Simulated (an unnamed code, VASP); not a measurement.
**C (Diamond): VASP beside the unnamed code**

One calculation is typed for both programs; each brings its own data sets. How far apart do they land? The structure shown is the end of the unnamed-code relaxation below.

Calculated with the unnamed code; plane waves, with VASP 6.6.1 beside it; PBE.

### Step 1. The starting structure

It takes space group I4_1/amd (No. 141, tetragonal). The conventional cell has a = 2.528 Å, b = 2.528 Å, c = 3.536 Å, α = 90.00°, β = 90.00°, γ = 90.00°. Nearest to C lie 4 C at 1.54 Å.

### Step 2. The unnamed code: relaxation, PBE

The unnamed code runs on its PAW soft_1 files.

This run makes the geometry at which the two programs are then compared.

File input.yaml:

```yaml
crystal:
  lattice:
    - [0.0, 1.7858145694, 1.7679564237]
    - [1.7858145694, 0.0, 1.7679564237]
    - [1.7858145694, 1.7858145694, 0.0]
  atoms:
    - { symbol: C, position: [0.5, 0.5, 0.5] }
    - { symbol: C, position: [0.75, 0.75, 0.75] }
  conventional_axes: [[-1, 1, 1], [1, -1, 1], [1, 1, -1]]
kpoints:
  mp_grid: { grid: [12, 12, 12] }
hamiltonian:
  xc: pbe
  pseudopotentials: { kind: paw, paw: { folder: soft_1 } }
scf:
  occupations: { method: fixed }
output:
  forces: true
  stress: true
  eigenvalues: true
relax:
  adjacent_minimum: "off"
  f_tol: 0.001
  max_steps: 60
  cell: { stress_tol: 0.01, fix: [c, angles] }
```

The run is started by

```
> dft run input.yaml --threads 4 --pin off --max-ram 10240MiB --backend cpu --events-out ev --progress --plain --runs-dir out
```

Numbers of over 12 decimals in the logs are rounded to 6 here.

The program printed:

```text
Engine: dft, x86_64-unknown-linux-gnu
Pseudopotentials: kind: paw
Pseudopotential: C, paw, valence charge 4, recommended cutoff 420 eV (normal), soft_1/C.paw
Functional definition: PBE
  parameter kappa = 0.804
  parameter beta = 0.066725
  exchange = pbe_x(kappa = kappa, mu = beta*pi^2/3)
  correlation = pbe_c(beta = beta)
Crystal: 2 atoms, lattice volume = 11.276 Å³
Basis set: ecut = 420 eV, 229 PW (Γ), exchange–correlation on 36×36×36 points (8 copies of the dense FFT grid, shifted against one another)
Bands: 8, of which v1, the nominal top of the filled ones, is band 4 counted from 1 (3 counted from 0)
Symmetry: 16 space group operations
Space group: I41/amd (ITA 141), of the structure as read, at distance tolerance 2.2e-5 Å
k-points: 163 of 1728
Non-local potential: C, projectors of the file, l = 0: 2, l = 1: 2, l = 2: 1
PAW form: soft (Blöchl's): semilocal exchange-correlation on the pseudo side does not see the compensation charge
PAW one-centre angular grid: C, 110 points (default); XC on 64 Gauss nodes
Initial density: superposition of atomic densities (chi_scale 0.1, normalization cell)
Initial wavefunctions: pseudopotential atomic-orbital guess
Functional: x = pbe(κ = 0.804, μ = 0.219515), c = pbe(β = 0.066725)
SCF iter   1: F=—  HF=-502.174445 eV  |F-HF|=—  |Δ(HF+E_count)|=         —  Δρ=1.40e-1  dr2=1.56e0  ethr=3.10e-3  ⟨swp⟩=3.9  Hψ=7523  notcnv=0  defer=275
preconditioner: auto → none  [insulator: Δε(μ)=4.564 eV  Ē_g=19.704 eV  n_scr=0 (ndim 8)  ℏωp=31.3 eV  f_vac=0.000  ε∞_Penn≈3.5]
SCF iter   2: F=—  HF=-501.663733 eV  |F-HF|=—  |Δ(HF+E_count)|=   5.11e-1  Δρ=5.61e-2  dr2=2.20e-1  ethr=3.10e-3  ⟨swp⟩=2.7  Hψ=3553  notcnv=0  defer=258
SCF iter   3: F=—  HF=-501.610483 eV  |F-HF|=—  |Δ(HF+E_count)|=   5.32e-2  Δρ=5.97e-3  dr2=1.29e-3  ethr=2.75e-3  ⟨swp⟩=3.0  Hψ=2317  notcnv=0  defer=291
SCF iter   4: F=—  HF=-501.610986 eV  |F-HF|=—  |Δ(HF+E_count)|=   5.03e-4  Δρ=2.63e-4  dr2=3.22e-6  ethr=1.62e-5  ⟨swp⟩=2.9  Hψ=1995  notcnv=0  defer=323
SCF iter   5: F=—  HF=-501.610988 eV  |F-HF|=—  |Δ(HF+E_count)|=   2.16e-6  Δρ=3.64e-5  dr2=3.55e-8  ethr=1.25e-9  ⟨swp⟩=6.9  Hψ=7167  notcnv=0
SCF iter   6: F=-501.610988 eV  HF=-501.610988 eV  |F-HF|=1.36e-10  |Δ(HF+E_count)|=   7.39e-8  Δρ=3.97e-6  dr2=6.26e-10  ethr=4.44e-10  ⟨swp⟩=2.4  Hψ=5087  notcnv=0
SCF 1 converged in 6 iterations: F = -501.610988 eV  dr2 = 6.26e-10
  greatest PAW one-centre occupation: 0.647 electrons in one spin orbital (limit 2), on the C atom at site 1 (counted from 0), in its partial waves of l = 0
relax step   1: F+E_penalty+E_count = -501.61098819 eV  Δ(F+E_penalty+E_count) = +0.000e0 eV  max|allowed force component| = 0.000e0 eV/Å  Δτ_max = 0.0000 Å  P = +4.431 GPa  Ω = 11.276 Å³  fix = [c, alpha, beta, gamma]  reactions: c +10.637 GPa  (6 SCF iters, dr2 threshold 1.00e-7 eV, accepted)
[...]
relax step   2: F+E_penalty+E_count = -501.61101681 eV  Δ(F+E_penalty+E_count) = -2.862e-5 eV  max|allowed force component| = 0.000e0 eV/Å  Δτ_max = 0.0000 Å  P = +3.722 GPa  Ω = 11.294 Å³  energy of the carried Pulay correction = -6.549e-5 eV  fix = [c, alpha, beta, gamma]  reactions: c +10.396 GPa  (3 SCF iters, dr2 threshold 2.00e-7 eV, accepted)
[...]
relax step   3: F+E_penalty+E_count = -501.61099884 eV  Δ(F+E_penalty+E_count) = +1.797e-5 eV  max|allowed force component| = 2.776e-17 eV/Å  Δτ_max = 0.0000 Å  P = +3.435 GPa  Ω = 11.301 Å³  energy of the carried Pulay correction = -9.220e-5 eV  fix = [c, alpha, beta, gamma]  reactions: c +10.299 GPa  (3 SCF iters, dr2 threshold 2.00e-7 eV, accepted)
[...]
relax step   4: F+E_penalty+E_count = -501.61107584 eV  Δ(F+E_penalty+E_count) = -7.701e-5 eV  max|allowed force component| = 0.000e0 eV/Å  Δτ_max = 0.0000 Å  P = +3.450 GPa  Ω = 11.301 Å³  fix = [c, alpha, beta, gamma]  reactions: c +10.309 GPa  stress off target by 2.00e-2 GPa on what of the cell is left free  SCF on the basis re-selected at this cell (its energy is not comparable with the rows above)  (4 SCF iters)
[...]
relax step   5: F+E_penalty+E_count = -501.61107446 eV  Δ(F+E_penalty+E_count) = +1.384e-6 eV  max|allowed force component| = 2.776e-17 eV/Å  Δτ_max = 0.0000 Å  P = +3.435 GPa  Ω = 11.302 Å³  energy of the carried Pulay correction = -1.407e-6 eV  fix = [c, alpha, beta, gamma]  reactions: c +10.305 GPa  (2 SCF iters, dr2 threshold 1.00e-9 eV, accepted)
[...]
relax step   6: F+E_penalty+E_count = -501.61108399 eV  Δ(F+E_penalty+E_count) = -9.526e-6 eV  max|allowed force component| = 0.000e0 eV/Å  Δτ_max = 0.0000 Å  P = +3.436 GPa  Ω = 11.302 Å³  fix = [c, alpha, beta, gamma]  reactions: c +10.305 GPa  stress off target by 7.54e-4 GPa on what of the cell is left free  SCF on the basis re-selected at this cell (its energy is not comparable with the rows above)  (3 SCF iters)
basis re-selected at this cell: Δ(F+E_penalty+E_count) = -9.526e-6 eV, ΔP = +0.000 GPa vs the last step (what re-selecting the basis moved, of the pressure what is left beyond the Pulay correction that the steps carried, after the strain that the cell walked since its last selection, with what the two solves' SCF thresholds leave and, on support functions, any second-order correction that the steps lacked; it is no measure of the basis error at this ecutwfc). This SCF's stress stands 7.54e-4 GPa from its target on what of the cell is left free (relax.cell.stress_tol is 1.00e-2 GPa) and its largest allowed force component is 0.00e0 eV/Å (relax.f_tol is 1.00e-3 eV/Å): [rest of the remark cut]
SCF converged after 3 iterations
Free energy (F): -501.611084 eV
Harris-Foulkes:  -501.611084 eV  (|F-HF|=7.96e-13)
Internal energy: -501.611084 eV  (E = F + TS)
E sigma→0 (E₀):  -501.611084 eV
Fermi energy:    13.525646 eV
--- Per-component energies (eV) ---
  E_band       = 35.294720
  E_kinetic    = 180.031695
  E_local      = -110.082394  (includes V_loc(G=0)·N_el)
  E_nonlocal   = 45.853181
  E_hartree    = 26.405789
  E_xc         = -95.489686
  E_vxc        = -117.938259  (∫ρ·V_xc dr)
  E_paw        = -199.930773  (= ΣΔE_a)
  E_vpaw       = -15.381123  (= ΣTr[D̂ρ^β])
  E_aug_tail   = 0.000044  (compensation charges beyond the density's cutoff)
  E_ewald      = -348.398939
  E_smearing   = -0.000000  (= −TS)
  E_closure    = 0.000000  (closes the sum)
  Σ components = -501.611084   (vs F -501.611084, Δ=0.00e0)
--- Forces (eV/Å), atoms counted from 1 ---
  atom   1  C      0.00000000    -0.00000000     0.00000000
  atom   2  C      0.00000000    -0.00000000     0.00000000
  max |Σ_I F_I| component: 3.47e-18 eV/Å
--- Stress (GPa, compression-positive) ---
        0.000754       0.000000       0.000000
        0.000000       0.000754      -0.000000
        0.000000       0.000000      10.305067
  P = ⅓ Tr σ = 3.4355 GPa (34.355 kbar)
--- Band table (eV; the first three rows and the last of 163) ---
  k-point 0: bands = ["-8.1230", "13.3589", "13.3589", "13.5256", "18.9259", "19.0644", "19.0644", "26.7473"]
  k-point 1: bands = ["-7.9301", "12.1801", "13.0318", "13.1536", "19.3807", "19.4849", "19.7536", "26.9120"]
  k-point 2: bands = ["-7.3538", "9.6465", "12.3189", "12.4536", "20.3064", "20.3938", "20.8504", "27.3866"]
  k-point 162: bands = ["0.7340", "0.7340", "6.9733", "6.9733", "18.0171", "18.0171", "30.2920", "30.2920"]
--- Relaxed structure (4 steps of the walk, 4 accepted, 2 SCFs on fresh bases) ---
  F+E_penalty+E_count = -501.61108399 eV   max|allowed force component| = 0.000e0 eV/Å   (the final SCF, on the basis selected at the relaxed cell)
  cell:  # Å, volume = 11.3016 Å³
    - [0.0, 1.787805, 1.7679564237]
    - [1.787805, 0.0, 1.7679564237]
    - [1.787805, 1.787805, 0.0]
  atoms:
    - { symbol: C, position: [0.5, 0.5, 0.5] }
    - { symbol: C, position: [0.75, 0.75, 0.75] }
```

The job ended after 5.4 s (4 threads of Intel Xeon at 2.50GHz (Skylake/Cascade Lake), shared host; peak memory 0.31 GiB).

### Step 3. VASP: single point, PBE, pair 1

The same cell, functional and mesh now go to VASP, with its own data sets.

Lines of VASP's logs that name or quote its potential files are left out.

File INCAR:

```
SYSTEM = C
PREC = Accurate
ENCUT = 600
EDIFF = 1E-06
NELM = 120
ISMEAR = 0
SIGMA = 0.01
LREAL = .FALSE.
ALGO = Normal
GGA = PE
NBANDS = 10
LORBIT = 11
LWAVE = .FALSE.
LCHARG = .FALSE.
ISIF = 2
LASPH = .TRUE.
GGA_COMPAT = .FALSE.
EFERMI = MIDGAP
```

File POSCAR:

```
C
1.0
    0.0000000000      1.7878048773      1.7679564237
    1.7878048773      0.0000000000      1.7679564237
    1.7878048773      1.7878048773      0.0000000000
C
2
Direct
    0.5000000000      0.5000000000      0.5000000000
    0.7500000000      0.7500000000      0.7500000000
```

File KPOINTS:

```
Automatic mesh
0
Gamma
12 12 12
0 0 0
```

Potentials, in the order of the species: C (PBE family, release 64).

The run is started by

```
> mpirun -np 1 vasp_std
```

The program printed:

```text
[banner, memory and clock lines left out]
running    1 mpi-ranks, on    1 nodes
 distrk:  each k-point on    1 cores,    1 groups
 distr:  one band on    1 cores,    1 groups

 POSCAR found type information on POSCAR C
 POSCAR found :  1 types and       2 ions
 LDA part: xc-table for (Slater+PW92), standard interpolation
 POSCAR, INCAR and KPOINTS ok, starting setup
 FFT: planning ... GRIDC
 FFT: planning ... GRID_SOFT
 FFT: planning ... GRID
 WAVECAR not read
 entering main loop
       N       E                     dE             d eps       ncg     rms          rms(c)
DAV:   1     0.409038915647E+01    0.40904E+01   -0.52431E+03  3332   0.858E+02
DAV:   2    -0.184190854574E+02   -0.22509E+02   -0.21662E+02  4464   0.141E+02
DAV:   3    -0.188303316980E+02   -0.41125E+00   -0.41030E+00  3876   0.157E+01
DAV:   4    -0.188311155396E+02   -0.78384E-03   -0.78380E-03  3574   0.805E-01
DAV:   5    -0.188311165598E+02   -0.10201E-05   -0.10201E-05  3636   0.283E-02    0.555E+00
DAV:   6    -0.183474413648E+02    0.48368E+00   -0.26946E-01  3402   0.390E+00    0.331E+00
DAV:   7    -0.181846715989E+02    0.16277E+00   -0.32527E-01  3574   0.434E+00    0.757E-01
DAV:   8    -0.181864226921E+02   -0.17511E-02   -0.79123E-03  3408   0.720E-01    0.434E-02
DAV:   9    -0.181864560358E+02   -0.33344E-04   -0.65125E-05  3972   0.692E-02    0.235E-02
DAV:  10    -0.181864758771E+02   -0.19841E-04   -0.15667E-05  3398   0.382E-02    0.496E-03
DAV:  11    -0.181864759147E+02   -0.37535E-07   -0.19550E-07  2800   0.444E-03
   1 F= -.18186476E+02 E0= -.18186476E+02  d E =0.000000E+00
```

OUTCAR, selected parts (step 3):

```text
ion  position               nearest neighbor table
   1  0.500  0.500  0.500-   2 1.54   2 1.54   2 1.54   2 1.54
   2  0.750  0.750  0.750-   1 1.54   1 1.54   1 1.54   1 1.54

  LATTYP: Found a body centered tetragonal cell.
 ALAT       =     2.5283379044
 C/A-ratio  =     1.3985127705

 Subroutine GETGRP returns: Found 16 space group operations
 (whereof  8 operations were pure point group operations)

The static configuration has the point symmetry D_2d.
 The point group associated with its full space group is D_4h.

 Found    163 irreducible k-points:

   k-points           NKPTS =    163   k-points in BZ     NKDIM =    163   number of bands    NBANDS=     10

   dimension x,y,z NGX =    20 NGY =   20 NGZ =   20
   dimension x,y,z NGXF=    40 NGYF=   40 NGZF=   40

   ENCUT  =  600.0 eV  44.10 Ry    6.64 a.u.   5.02  5.02  5.05*2*pi/ulx,y,z

   NELECT =       8.0000    total number of electrons

 k-points in reciprocal lattice and weights: Automatic mesh
   0.00000000  0.00000000  0.00000000       0.001
   0.08333333  0.00000000  0.00000000       0.005
   0.16666667 -0.00000000  0.00000000       0.005
   0.25000000  0.00000000  0.00000000       0.005
   0.33333333  0.00000000  0.00000000       0.005
   0.41666667  0.00000000  0.00000000       0.005
   0.50000000  0.00000000  0.00000000       0.002
   0.08333333  0.08333333  0.00000000       0.001
   0.16666667  0.08333333  0.00000000       0.005
[...]
-0.33333333  0.16666667  0.50000000       0.002
  -0.25000000  0.25000000  0.50000000       0.001

 average (electrostatic) potential at core
       1 -45.3330       2 -45.3330

 E-fermi :  11.8330

 k-point     1 :       0.0000    0.0000    0.0000
  band No.  band energies     occupation
      1     -11.7439      2.00000
      2       9.7269      2.00000
      3       9.7269      2.00000
      4       9.8936      2.00000
      5      15.2917      0.00000
      6      15.4304      0.00000
      7      15.4304      0.00000
      8      23.1969      0.00000
      9      29.1263      0.00000
    ...

 k-point     2 :       0.0833    0.0000    0.0000
  band No.  band energies     occupation
      1     -11.5513      2.00000
      2       8.5484      2.00000
      3       9.4002      2.00000
      4       9.5215      2.00000
      5      15.7468      0.00000
      6      15.8514      0.00000
      7      16.1212      0.00000
      8      23.3589      0.00000
      9      29.4466      0.00000
    ...

 k-point     3 :       0.1667   -0.0000    0.0000
  band No.  band energies     occupation
      1     -10.9752      2.00000
      2       6.0157      2.00000
      3       8.6887      2.00000
      4       8.8231      2.00000
      5      16.6742      0.00000
      6      16.7616      0.00000
      7      17.2244      0.00000
      8      23.8250      0.00000
      9      30.1147      0.00000
    ...

  Total       -0.0003793     -0.0003793      0.7271574      0.0000000      0.0000000      0.0000000
  in kB       -0.0537718     -0.0537718    103.0854127      0.0000000      0.0000000      0.0000000
  external PRESSURE =      34.3259564 kB  Pullay stress =       0.0000000 kB

  energy-cutoff  :      600.00
  volume of cell :       11.30
      direct lattice vectors                 reciprocal lattice vectors
     0.000000000  1.787804877  1.767956424    -0.279672579  0.279672579  0.282812400
     1.787804877  0.000000000  1.767956424     0.279672579 -0.279672579  0.282812400
     1.787804877  1.787804877  0.000000000     0.279672579  0.279672579 -0.282812400

 POSITION                                       TOTAL-FORCE (eV/Angst)
 -----------------------------------------------------------------------------------
      1.78780      1.78780      1.76796         0.000000      0.000000      0.000000
      2.68171      2.68171      2.65193        -0.000000     -0.000000      0.000000
 -----------------------------------------------------------------------------------
    total drift:                                0.000000     -0.000000      0.000000

  FREE ENERGIE OF THE ION-ELECTRON SYSTEM (eV)
  ---------------------------------------------------
  free  energy   TOTEN  =       -18.1864759147 eV

  energy  without entropy=      -18.1864759147  energy(sigma->0) =      -18.18647591

 total charge
# of ion       s       p       d       tot
------------------------------------------
    1        0.828   1.753   0.000   2.581
    2        0.828   1.753   0.000   2.581
--------------------------------------------------
tot          1.656   3.505   0.000   5.161

[... 3 further parts left out ...]
```

The run ends at a pressure of 3.43 GPa.

### Step 4. Side by side

Known differences besides the potentials themselves: fixed occupations in the unnamed code, narrow Gaussian smearing in VASP; the cutoff is 420 eV in the unnamed code and 600 eV in VASP; the unnamed code's pressure holds a Pulay correction, VASP's none. Total energies have different zeros and are not compared.

Both answers:

```
              quantity  unnamed  VASP  difference
        pressure (GPa)    3.44   3.43        0.00
gap on the k mesh (eV)   3.886  3.879      +0.007
```

A gap on the mesh is an upper bound, since the band edges may lie between its points.

### Step 5. The unnamed code: relaxation, PBE

This run makes the geometry at which the two programs are then compared. The cell compared in this pair holds 11.22 Å³, against 11.30 Å³ for the pair before.

The structure compared here is the end of the unnamed-code relaxation.

Changes to input.yaml since step 2:

```diff
@@ -2,5 +2,5 @@
   lattice:
-    - [0.0, 1.7858145694, 1.7679564237]
-    - [1.7858145694, 0.0, 1.7679564237]
-    - [1.7858145694, 1.7858145694, 0.0]
+    - [0.0, 1.7878048773, 1.750098278]
+    - [1.7878048773, 0.0, 1.750098278]
+    - [1.7878048773, 1.7878048773, 0.0]
   atoms:
```

The run is started by

```
> dft run input.yaml --threads 4 --pin off --max-ram 10240MiB --backend cpu --events-out ev --progress --plain --runs-dir out
```

The program printed:

```text
[...]
Crystal: 2 atoms, lattice volume = 11.187 Å³
Basis set: ecut = 420 eV, 213 PW (Γ), exchange–correlation on 36×36×36 points (8 copies of the dense FFT grid, shifted against one another)
Bands: 8, of which v1, the nominal top of the filled ones, is band 4 counted from 1 (3 counted from 0)
Symmetry: 16 space group operations
[...]
k-points: 163 of 1728
[...]
P = ⅓ Tr σ = 6.9129 GPa (69.129 kbar)
--- Band table (eV; the first three rows and the last of 163) ---
[...]
--- Relaxed structure (4 steps of the walk, 4 accepted, 2 SCFs on fresh bases) ---
[...]
cell:  # Å, volume = 11.2151 Å³
    - [0.0, 1.790013, 1.750098278]
    - [1.790013, 0, 1.750098278]
    - [1.790013, 1.790013, 0]
  atoms:
    - { symbol: C, position: [0.500000, 0.500000, 0.500000] }
    - { symbol: C, position: [0.750000, 0.750000, 0.750000] }
[key lines of the parts left out:]
SCF converged after 4 iterations
Free energy (F): -501.600037 eV
Fermi energy:    13.779107 eV
```

It took 5.4 s on 4 threads of Intel Xeon at 2.50GHz (Skylake/Cascade Lake), shared host; peak memory 0.3 GiB.

### Step 6. VASP: single point, PBE, pair 2

The same cell, functional and mesh now go to VASP, with its own data sets.

INCAR is that of step 3.

File POSCAR:

```
C
1.0
    0.0000000000      1.7900132100      1.7500982780
    1.7900132100      0.0000000000      1.7500982780
    1.7900132100      1.7900132100      0.0000000000
C
2
Direct
    0.5000000000      0.5000000000      0.5000000000
    0.7500000000      0.7500000000      0.7500000000
```

KPOINTS is that of step 3.

The run is started by

```
> mpirun -np 1 vasp_std
```

The program printed:

```text
[... set-up lines as in an earlier step ...]
 entering main loop
       N       E                     dE             d eps       ncg     rms          rms(c)
DAV:   1     0.299126187531E+01    0.29913E+01   -0.52163E+03  3334   0.852E+02
DAV:   2    -0.184277782314E+02   -0.21419E+02   -0.20749E+02  4624   0.139E+02
DAV:   3    -0.188332683428E+02   -0.40549E+00   -0.40429E+00  3816   0.153E+01
DAV:   4    -0.188341213236E+02   -0.85298E-03   -0.85293E-03  3552   0.804E-01
[...]
DAV:   9    -0.181749808977E+02   -0.32932E-04   -0.64632E-05  3922   0.690E-02    0.237E-02
DAV:  10    -0.181750011122E+02   -0.20214E-04   -0.15504E-05  3442   0.381E-02    0.496E-03
DAV:  11    -0.181750011428E+02   -0.30639E-07   -0.19419E-07  2762   0.444E-03
   1 F= -.18175001E+02 E0= -.18175001E+02  d E =0.000000E+00
```

(Continued in part 2 of 2.)

[Lines on the potential files, build, host, timing and source positions are cut from VASP's logs without a mark.]

[Logs are printed without paths, hosts, clocks, repeated set-up lines and the standing remarks that a program may print on its own settings, such as how far it seeks lower states.]

[Hosts, paths, dates, database ids (printed as entryN), source tags and the programs' standing remarks are cut or masked in the printed files.]

[VASP runs that did not converge can be left out without a line of their own.]
